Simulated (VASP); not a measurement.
# MnTeS: structure and properties in VASP, part 5 of 7

Wanted: the relaxed cell of MnTeS and its properties. The cell is invented: it takes the structure of a Materials Project entry for TiTeS (space group 156 there), with some of its atoms replaced by other elements, volume scaled by an estimate. It may not be a known or stable phase.

VASP 6.6.1, plane waves and PAW; the level of theory is named at each step.

Still holding for the runs below: The cell holds one magnetic atom, so no antiferromagnetic order fits into it. The k-mesh is coarse for a metal.

So far, moment of the cell, from the last line of the log (μB): step 2 (full relaxation (LDA + U)) 3.57; step 3 (second relaxation) 3.56; step 5 (band structure (LDA + U)) 3.56. The relaxed cell has a = 3.698, c = 5.347 Å (conventional setting).

### Step 6. Total and projected DOS (LDA + U)

Level of this step: LDA, DFT+U (Mn d 6.2 eV), spin-polarised from a ferromagnetic start; plane waves and PAW (Te, Mn_pv, S); invented cell (VASP).

A density of states needs more k-points than a total energy; ISMEAR = -5 takes tetrahedra, and LORBIT projects the states on the PAW spheres. The mesh is finer than in the run before.

The input, INCAR:

```
SYSTEM = MnTeS
PREC = Accurate
ENCUT = 400
EDIFF = 1E-06
NELM = 100
ISMEAR = -5
SIGMA = 0.05
LREAL = .FALSE.
ALGO = Normal
GGA = CA
ISPIN = 2
MAGMOM = -0.381 4.268 -0.19
LDAU = .TRUE.
LDAUTYPE = 2
LDAUL = -1 2 -1
LDAUU = 0 6.2 0
LDAUJ = 0 0 0
LDAUPRINT = 1
LASPH = .TRUE.
LMAXMIX = 4
LORBIT = 11
LWAVE = .FALSE.
LCHARG = .FALSE.
NEDOS = 2001
```

The input, POSCAR:

```
MnTeS
1.0
    3.6976677078      0.0000000101      0.0000000000
   -1.8488333341      3.2022737419      0.0000000000
    0.0000000000      0.0000000000      5.3471996213
Te Mn S
1 1 1
Direct
    0.0000000000      0.0000000000      0.7013717604
    0.3333333300      0.6666666700      0.0400267310
    0.6666666700      0.3333333300      0.2586005086
```

The input, KPOINTS:

```
Automatic mesh
0
Gamma
9 9 6
0 0 0
```

PAW data sets: Te, Mn_pv and S (LDA family, release 64).

Run with:

```
$ mpirun -np 1 vasp_std
```

Log:

```text
[... set-up lines as in an earlier step ...]
 entering main loop
       N       E                     dE             d eps       ncg     rms          rms(c)
DAV:   1     0.144556766410E+03    0.14456E+03   -0.11791E+04  5104   0.110E+03
DAV:   2    -0.605620498640E+01   -0.15061E+03   -0.14677E+03  4754   0.282E+02
DAV:   3    -0.155434978556E+02   -0.94873E+01   -0.93026E+01  5088   0.724E+01
DAV:   4    -0.157540272433E+02   -0.21053E+00   -0.21071E+00  5170   0.111E+01
DAV:   5    -0.157579838552E+02   -0.39566E-02   -0.39764E-02  5250   0.166E+00    0.148E+01
DAV:   6    -0.169301058866E+02   -0.11721E+01   -0.51995E+01  4890   0.662E+01    0.223E+01
DAV:   7    -0.156445454171E+02    0.12856E+01   -0.11374E+01  4916   0.342E+01    0.821E+00
DAV:   8    -0.158611226421E+02   -0.21658E+00   -0.13702E+00  5812   0.880E+00    0.519E+00
DAV:   9    -0.157909219451E+02    0.70201E-01   -0.51696E-01  6058   0.673E+00    0.280E+00
DAV:  10    -0.158652920843E+02   -0.74370E-01   -0.99886E-02  5496   0.348E+00    0.134E+00
DAV:  11    -0.158749202744E+02   -0.96282E-02   -0.34896E-02  5908   0.138E+00    0.521E-01
DAV:  12    -0.158752986982E+02   -0.37842E-03   -0.36305E-03  5212   0.504E-01    0.190E-01
DAV:  13    -0.158753362289E+02   -0.37531E-04   -0.40158E-04  5314   0.181E-01    0.993E-02
DAV:  14    -0.158753300677E+02    0.61612E-05   -0.13533E-04  5600   0.102E-01    0.330E-02
DAV:  15    -0.158753238707E+02    0.61971E-05   -0.11212E-05  4830   0.314E-02    0.183E-02
DAV:  16    -0.158753319879E+02   -0.81172E-05   -0.71693E-06  3704   0.242E-02    0.852E-03
DAV:  17    -0.158753333446E+02   -0.13568E-05   -0.18193E-06  3306   0.929E-03    0.297E-03
DAV:  18    -0.158753322437E+02    0.11010E-05   -0.37736E-07  2354   0.636E-03    0.120E-03
DAV:  19    -0.158753329806E+02   -0.73696E-06   -0.37973E-08  2334   0.214E-03
   1 F= -.15875333E+02 E0= -.15875333E+02  d E =0.000000E+00  mag=     3.5771
 -----------------------------------------------------------------------------
|                                                                             |
|           W    W    AA    RRRRR   N    N  II  N    N   GGGG   !!!           |
|           W    W   A  A   R    R  NN   N  II  NN   N  G    G  !!!           |
|           W    W  A    A  R    R  N N  N  II  N N  N  G       !!!           |
|           W WW W  AAAAAA  RRRRR   N  N N  II  N  N N  G  GGG   !            |
|           WW  WW  A    A  R   R   N   NN  II  N   NN  G    G                |
|           W    W  A    A  R    R  N    N  II  N    N   GGGG   !!!           |
|                                                                             |
|     Tetrahedron method does not include variations of the Fermi             |
|     occupations, so forces and stress will be inaccurate. We suggest        |
|     using a different smearing scheme ISMEAR = 1 or 2 for metals in         |
|     relaxations.                                                            |
|                                                                             |
 -----------------------------------------------------------------------------
```

Elapsed: 48 s, on 1 MPI rank of Intel Xeon 6975P-C (Granite Rapids), shared host; peak memory 0.21 GiB.

Parts of OUTCAR (step 6):

```text
   k-points           NKPTS =     62   k-points in BZ     NKDIM =     62   number of bands    NBANDS=     18

   NELECT =      25.0000    total number of electrons

atom =   2  type =  2  l = 2

 onsite density matrix

spin component  1

  0.9225 -0.0000 -0.0000  0.0185  0.0000
 -0.0000  0.9028 -0.0000  0.0000  0.0185
 -0.0000 -0.0000  0.9311 -0.0000 -0.0000
  0.0185  0.0000 -0.0000  0.9028  0.0000
  0.0000  0.0185 -0.0000  0.0000  0.9225

spin component  2

  0.0664  0.0000 -0.0000 -0.0536  0.0000
  0.0000  0.0999  0.0000  0.0000 -0.0536
 -0.0000  0.0000  0.0294  0.0000 -0.0000
 -0.0536  0.0000  0.0000  0.0999 -0.0000
  0.0000 -0.0536 -0.0000 -0.0000  0.0664

 occupancies and eigenvectors

  o =  0.0270  v =  0.0000  0.0000  0.0000  0.0000  0.0000 -0.3491  0.5339  0.0000 -0.2566  0.7262      0.0000  0.0000  0.0000  0.0000  0.0000  0.0000  0.0000  0.0000  0.0000  0.0000
  o =  0.0270  v =  0.0000  0.0000  0.0000  0.0000  0.0000 -0.7262 -0.2566 -0.0000 -0.5339 -0.3491      0.0000  0.0000  0.0000  0.0000  0.0000  0.0000  0.0000  0.0000  0.0000  0.0000
  o =  0.0294  v =  0.0000  0.0000  0.0000  0.0000  0.0000  0.0000  0.0000 -1.0000  0.0000  0.0000      0.0000  0.0000  0.0000  0.0000  0.0000  0.0000  0.0000  0.0000  0.0000  0.0000
  o =  0.1393  v =  0.0000  0.0000  0.0000  0.0000  0.0000  0.2566  0.7262  0.0000 -0.3491 -0.5339      0.0000  0.0000  0.0000  0.0000  0.0000  0.0000  0.0000  0.0000  0.0000  0.0000
  o =  0.1393  v =  0.0000  0.0000  0.0000  0.0000  0.0000 -0.5339  0.3491  0.0000  0.7262 -0.2566      0.0000  0.0000  0.0000  0.0000  0.0000  0.0000  0.0000  0.0000  0.0000  0.0000
  o =  0.8917  v = -0.2232 -0.7725  0.0000  0.3713  0.4643  0.0000  0.0000  0.0000  0.0000  0.0000      0.0000  0.0000  0.0000  0.0000  0.0000  0.0000  0.0000  0.0000  0.0000  0.0000
  o =  0.8917  v = -0.4643  0.3713 -0.0000  0.7725 -0.2232  0.0000  0.0000  0.0000  0.0000  0.0000      0.0000  0.0000  0.0000  0.0000  0.0000  0.0000  0.0000  0.0000  0.0000  0.0000
  o =  0.9311  v = -0.0001 -0.0000 -1.0000 -0.0000 -0.0000  0.0000  0.0000  0.0000  0.0000  0.0000      0.0000  0.0000  0.0000  0.0000  0.0000  0.0000  0.0000  0.0000  0.0000  0.0000
  o =  0.9336  v =  0.3713 -0.4643  0.0000  0.2232 -0.7725  0.0000  0.0000  0.0000  0.0000  0.0000      0.0000  0.0000  0.0000  0.0000  0.0000  0.0000  0.0000  0.0000  0.0000  0.0000
  o =  0.9336  v =  0.7725  0.2232 -0.0001  0.4643  0.3713  0.0000  0.0000  0.0000  0.0000  0.0000      0.0000  0.0000  0.0000  0.0000  0.0000  0.0000  0.0000  0.0000  0.0000  0.0000

 E-fermi :   6.4477

 spin component 1
 k-point     1 :       0.0000    0.0000    0.0000
  band No.  band energies     occupation
    ...
      9       1.4287      1.00000
     10       1.4287      1.00000
     11       2.3701      1.00000
     12       6.3369      1.00000
     13       6.3369      1.00000
     14       7.8208      0.00000
     15       7.8208      0.00000
     16       8.0489      0.00000
     17      10.4798      0.00000
     18      12.6494      0.00000

 k-point     2 :       0.1111   -0.0000    0.0000
  band No.  band energies     occupation
    ...
      9       1.4126      1.00000
     10       1.4337      1.00000
     11       2.3983      1.00000
     12       5.4791      1.00000
     13       6.0095      1.00000
     14       7.0238     -0.00955
     15       7.9121      0.00000
     16       8.1666      0.00000
     17      11.0821      0.00000
     18      13.1556      0.00000

  Total       -0.0740473     -0.0740472      0.2071612     -0.0000000      0.0000000      0.0000000
  in kB       -1.8737293     -1.8737288      5.2421114     -0.0000003      0.0000000      0.0000000
  external PRESSURE =       0.4982178 kB  Pullay stress =       0.0000000 kB

 POSITION                                       TOTAL-FORCE (eV/Angst)
 -----------------------------------------------------------------------------------
      0.00000      0.00000      3.75037        -0.000000     -0.000000      0.012585
      0.00000      2.13485      0.21403         0.000000     -0.000000      0.019409
      1.84883      1.06742      1.38279         0.000000      0.000000     -0.031994
 -----------------------------------------------------------------------------------
    total drift:                                0.000005     -0.000004     -0.000407

  FREE ENERGIE OF THE ION-ELECTRON SYSTEM (eV)
  ---------------------------------------------------
  free  energy   TOTEN  =       -15.8753329806 eV

  energy  without entropy=      -15.8753329806  energy(sigma->0) =      -15.87533298

 magnetization (x)
# of ion       s       p       d       tot
------------------------------------------
    1       -0.003  -0.369  -0.001  -0.373
    2        0.033   0.028   4.211   4.272
    3       -0.000  -0.191   0.000  -0.192
--------------------------------------------------
tot          0.029  -0.532   4.210   3.707

[... 6 parts as in an earlier step ...]

[... 15 further parts left out ...]
```

With tetrahedra the forces and stress of a metal are not exact derivatives of the energy.

This step gave:

| Property | Result |
| --- | --- |
| SCF cycles | 19 |
| irreducible k-points | 62 |
| Fermi energy | 6.448 eV |
| pressure | 0.04982 GPa |
| moment of the cell, from the last line of the log | 3.577 μB |
| DOS at the Fermi level | 1.593 states/eV/cell |

The density of states has structure finer than the step of the table below, so its rows give means over 0.5 eV, whole bins alone (the curve runs from -12.0 to 4.78 eV). Peaks (eV: height): total up -5.85: 3.90, -5.53: 8.06, -5.40: 7.51, -5.04: 11.8; total down 3.50: 3.94, 3.85: 5.72, 4.14: 4.94, 4.49: 4.75; Mn d up -5.85: 2.31, -5.53: 5.85, -5.40: 5.73, -5.04: 10.2; Mn d down 3.50: 2.72, 3.85: 4.40, 4.14: 3.68, 4.49: 3.39; S p down -4.88: 0.312, -3.76: 0.249, -2.44: 0.609, -0.52: 0.365.

States under -12.0 eV and over 4.8 eV are left out. Table of density of states by energy, zero at the Fermi level; means over each step; 7 of 8 lines; values in states/eV/cell:

| energy (eV) | total up | total down | Mn d up | Mn d down | S p down | Te p down | Te s up |
| --- | --- | --- | --- | --- | --- | --- | --- |
| -11.5 | 0.170 | 0.250 | 0.00124 | 6.8e-4 | 0.00172 | 0.00156 | 0.0879 |
| -11.0 | 0.558 | 0.830 | 0.0110 | 0.00544 | 0.00352 | 0.00390 | 0.292 |
| -10.5 | 1.24 | 0.855 | 0.0399 | 0.00733 | 0.00346 | 0.00230 | 0.752 |
| -10.0 | 0 | 0 | 0 | 0 | 0 | 0 | 0 |
| -9.5 | 0 | 0 | 0 | 0 | 0 | 0 | 0 |
| -9.0 | 0 | 0 | 0 | 0 | 0 | 0 | 0 |
| -8.5 | 0 | 0 | 0 | 0 | 0 | 0 | 0 |
| -8.0 | 0 | 0 | 0 | 0 | 0 | 0 | 0 |
| -7.5 | 0 | 0 | 0 | 0 | 0 | 0 | 0 |
| -7.0 | 0 | 0 | 0 | 0 | 0 | 0 | 0 |
| -6.5 | 0.00259 | 0 | 0.00113 | 0 | 0 | 0 | 5.6e-6 |
| -6.0 | 2.00 | 0 | 1.11 | 0 | 0 | 0 | 0.00460 |
| -5.5 | 4.07 | 0.0967 | 2.96 | 0.00128 | 0.0149 | 0.0180 | 0.00944 |
| -5.0 | 4.08 | 1.06 | 3.44 | 0.0166 | 0.190 | 0.178 | 0.0265 |
| -4.5 | 0.460 | 1.14 | 0.277 | 0.0250 | 0.231 | 0.179 | 0.00525 |
| -4.0 | 1.41 | 0.811 | 0.494 | 0.0238 | 0.179 | 0.127 | 0.0240 |
| -3.5 | 0.910 | 0.790 | 0.238 | 0.0254 | 0.207 | 0.105 | 0.0192 |
| -3.0 | 0.918 | 0.959 | 0.171 | 0.0344 | 0.279 | 0.115 | 0.0150 |
| -2.5 | 0.989 | 1.49 | 0.140 | 0.0846 | 0.481 | 0.165 | 0.0126 |
| -2.0 | 0.932 | 1.18 | 0.114 | 0.0926 | 0.354 | 0.167 | 0.0118 |
| -1.5 | 1.12 | 0.759 | 0.129 | 0.0545 | 0.121 | 0.203 | 0.0162 |
| -1.0 | 0.879 | 1.18 | 0.0987 | 0.112 | 0.167 | 0.355 | 0.0130 |
| -0.5 | 0.752 | 1.54 | 0.0904 | 0.174 | 0.235 | 0.476 | 0.00890 |
| 0.0 | 0.962 | 0.665 | 0.103 | 0.0648 | 0.0922 | 0.233 | 0.00819 |
| 0.5 | 0.903 | 0.281 | 0.0954 | 0.0219 | 0.0403 | 0.108 | 0.00597 |
| 1.0 | 1.28 | 0.0281 | 0.135 | 0.00164 | 0.00590 | 0.00994 | 0.00440 |
| 1.5 | 0.699 | 0 | 0.0667 | 0 | 0 | 0 | 0.00135 |
| 2.0 | 0.00176 | 0.0603 | 2.0e-4 | 0.0260 | 0.00138 | 0.00102 | 0 |
| 2.5 | 0 | 0.710 | 0 | 0.370 | 0.0140 | 0.0134 | 0 |
| 3.0 | 0 | 1.39 | 0 | 0.860 | 0.0175 | 0.0316 | 0 |
| 3.5 | 0.00178 | 2.61 | 1.8e-5 | 1.82 | 0.0259 | 0.0791 | 0 |
| 4.0 | 0.0690 | 3.10 | 0.00115 | 2.33 | 0.0804 | 0.0715 | 2.6e-4 |
| 4.5 | 0.583 | 2.22 | 0.0166 | 1.56 | 0.117 | 0.0978 | 0.00432 |

The finer mesh and the other smearing move the Fermi level by -0.04 eV from the 6×6×4 run, a small shift, which tests the Fermi level alone.

[end of part 5 of 7]

[Lines on the potential files, build, host, timing and source positions are cut from VASP's logs without a mark.]

[Logs are printed without paths, hosts, clocks, repeated set-up lines and the standing remarks that a program may print on its own settings, such as how far it seeks lower states.]

[Hosts, paths, dates, database ids (printed as entryN), source tags and the programs' standing remarks are cut or masked in the printed files.]

[A measured line is paired with the nearest computed mode of its activity, which favours agreement.]

[In band tables of VASP the shares of atoms and orbitals are scaled to a sum of 1 inside the atoms' spheres.]
